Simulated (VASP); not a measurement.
# YMg3 (Fm-3m) in VASP: a series of runs, part 3 of 3

VASP 6.6.1. The steps go on from the part before.

### Step 6. Single point, PBEsol+D4

INCAR

```
  ALGO = Normal
  EDIFF = 1E-7
  ENCUT = 520
  GGA = PS
  ISIF = 2
  ISMEAR = -1
  IVDW = 13
  LASPH = True
  LCHARG = False
  LREAL = False
  LWAVE = False
  NBANDS = 16
  NELM = 60
  PREC = Accurate
  SIGMA = 0.1
```

KPOINTS

```
k-points
0
Gamma
  7 7 7
```

POSCAR

```
YMg3
1.0
    0.0000000000      3.6497825700      3.6497825700
    3.6497825700      0.0000000000      3.6497825700
    3.6497825700      3.6497825700      0.0000000000
Y Mg
1 3
Direct
    0.0000000000      0.0000000000      0.0000000000
    0.2500000000      0.2500000000      0.2500000000
    0.5000000000      0.5000000000      0.5000000000
    0.7500000000      0.7500000000      0.7500000000
```

Potentials or basis: VASP PAW PBE potentials, release 64 (Y_sv, Mg).

Started as:

```
> cat potpaw_PBE.64/Y_sv/POTCAR potpaw_PBE.64/Mg/POTCAR > POTCAR
> mpirun -np 1 vasp_std > vasp.out
```

OUTCAR:

```text
EDIFF = 1E-7
   ENCUT = 520
   GGA = PS
   ISIF = 2
   ISMEAR = -1
   IVDW = 13
   LASPH = True
   LREAL = False
   NELM = 60
   PREC = Accurate

 ion  position               nearest neighbor table
   1  0.000  0.000  0.000-   2 3.16   4 3.16   4 3.16   4 3.16   4 3.16   2 3.16   2 3.16   2 3.16
                             3 3.65   3 3.65   3 3.65   3 3.65   3 3.65   3 3.65
   2  0.250  0.250  0.250-   1 3.16   3 3.16   1 3.16   1 3.16   1 3.16   3 3.16   3 3.16   3 3.16
                             4 3.65   4 3.65   4 3.65   4 3.65   4 3.65   4 3.65
   3  0.500  0.500  0.500-   2 3.16   4 3.16   2 3.16   2 3.16   2 3.16   4 3.16   4 3.16   4 3.16
                             1 3.65   1 3.65   1 3.65   1 3.65   1 3.65   1 3.65
   4  0.750  0.750  0.750-   1 3.16   3 3.16   3 3.16   3 3.16   3 3.16   1 3.16   1 3.16   1 3.16
                             2 3.65   2 3.65   2 3.65   2 3.65   2 3.65   2 3.65

  LATTYP: Found a face centered cubic cell.
 ALAT       =     7.2995651400

  Lattice vectors:

 A1 = (   0.0000000000,   3.6497825700,   3.6497825700)
 A2 = (   3.6497825700,   0.0000000000,   3.6497825700)
 A3 = (   3.6497825700,   3.6497825700,   0.0000000000)

Analysis of symmetry for initial positions (statically):
[... 180 lines left out ...]
  band No.  band energies     occupation
      1     -40.0323      2.00000
      2     -20.0680      2.00000
      3     -20.0680      2.00000
      4     -20.0680      2.00000
      5      -3.5002      2.00000
      6       2.1978      1.99674
[... 357 lines left out ...]
      3     -20.0771      2.00000
      4     -20.0727      2.00000
      5      -0.6158      2.00000
      6      -0.1731      2.00000
[... 8 lines left out ...]
     15       7.9092      0.00000
     16       8.0273      0.00000

------------------------ aborting loop because EDIFF is reached ----------------------------------------

  DFT-D4 for vdW energy calculation

  Edisp (eV):   -0.37824

  FORCE on cell =-STRESS in cart. coord.  units (eV):
  Direction    XX          YY          ZZ          XY          YZ          ZX
  --------------------------------------------------------------------------------------
  -------------------------------------------------------------------------------------
  Total      -0.83816    -0.83816    -0.83816     0.00000     0.00000     0.00000
  in kB     -13.81045   -13.81045   -13.81045     0.00000     0.00000     0.00000
  external pressure =      -13.81 kB  Pullay stress =        0.00 kB

 VOLUME and BASIS-vectors are now :
 -----------------------------------------------------------------------------
  energy-cutoff  :      520.00
  volume of cell :       97.24
      direct lattice vectors                 reciprocal lattice vectors
     0.000000000  3.649782570  3.649782570    -0.136994462  0.136994462  0.136994462
     3.649782570  0.000000000  3.649782570     0.136994462 -0.136994462  0.136994462
     3.649782570  3.649782570  0.000000000     0.136994462  0.136994462 -0.136994462

 POSITION                                       TOTAL-FORCE (eV/Angst)
 -----------------------------------------------------------------------------------
      0.00000      0.00000      0.00000        -0.000000     -0.000000     -0.000000
      1.82489      1.82489      1.82489        -0.000000     -0.000000     -0.000000
      3.64978      3.64978      3.64978        -0.000000     -0.000000     -0.000000
      5.47467      5.47467      5.47467         0.000000      0.000000      0.000000
 -----------------------------------------------------------------------------------
    total drift:                               -0.000000      0.000000     -0.000000

  FREE ENERGIE OF THE ION-ELECTRON SYSTEM (eV)
  ---------------------------------------------------
  free  energy   TOTEN  =       -12.7594529905 eV

  energy  without entropy=      -12.6899249701  energy(sigma->0) =      -12.72468898
```

stdout:

```text
POSCAR found type information on POSCAR Y Mg
 POSCAR found :  2 types and       4 ions
 scaLAPACK will be used
 -----------------------------------------------------------------------------
|                                                                             |
|                                                                             |
|     You enforced a specific xc type in the INCAR file but a different       |
|     I HOPE YOU KNOW WHAT YOU ARE DOING!                                     |
|                                                                             |
 -----------------------------------------------------------------------------

 LDA part: xc-table for (Slater+PW92), standard interpolation
 POSCAR, INCAR and KPOINTS ok, starting setup
 FFT: planning ... GRIDC
 FFT: planning ... GRID_SOFT
 FFT: planning ... GRID
 WAVECAR not read
 entering main loop
```

Run time: 24 s. Hardware: 1 thread of Intel Xeon Platinum 8559C (Emerald Rapids), shared host; peak memory 0.27 GiB.

Results:

| Property | Result |
| --- | --- |
| Free energy | -12.7595 eV |
| Pressure | -1.4 GPa |
| Band gap on the k mesh | none (metal or under the smearing width) |
| Dispersion energy per atom | -0.095 eV |

Caveat: the PAW data sets were made with another functional, which shifts forces and pressure a little; pairwise dispersion overbinds metals, which lowers pressure and volume.

### Step 7. Overview

```tsv
k mesh	mesh quality	gap on the mesh (eV)	pressure (GPa)
2 × 2 × 2	coarse	none	-1.9
3 × 3 × 3	coarse	none	-1.4
4 × 4 × 4	coarse	none	-1.4
5 × 5 × 5	not flagged	none	-1.4
7 × 7 × 7	not flagged	none	-1.4
```

Alike in all rows: task single point; level PBEsol+D4; potentials or basis VASP PAW PBE potentials, release 64 (Y_sv, Mg); no spin polarisation; cell as given; cutoff (eV) 520; smearing fermi-dirac 0.1 eV.

Caveats: some runs use coarse meshes; the PAW data sets were made with another functional, which shifts forces and pressure a little; pairwise dispersion overbinds metals, which lowers pressure and volume.

Absolute energies hang on the potentials; compare differences alone.
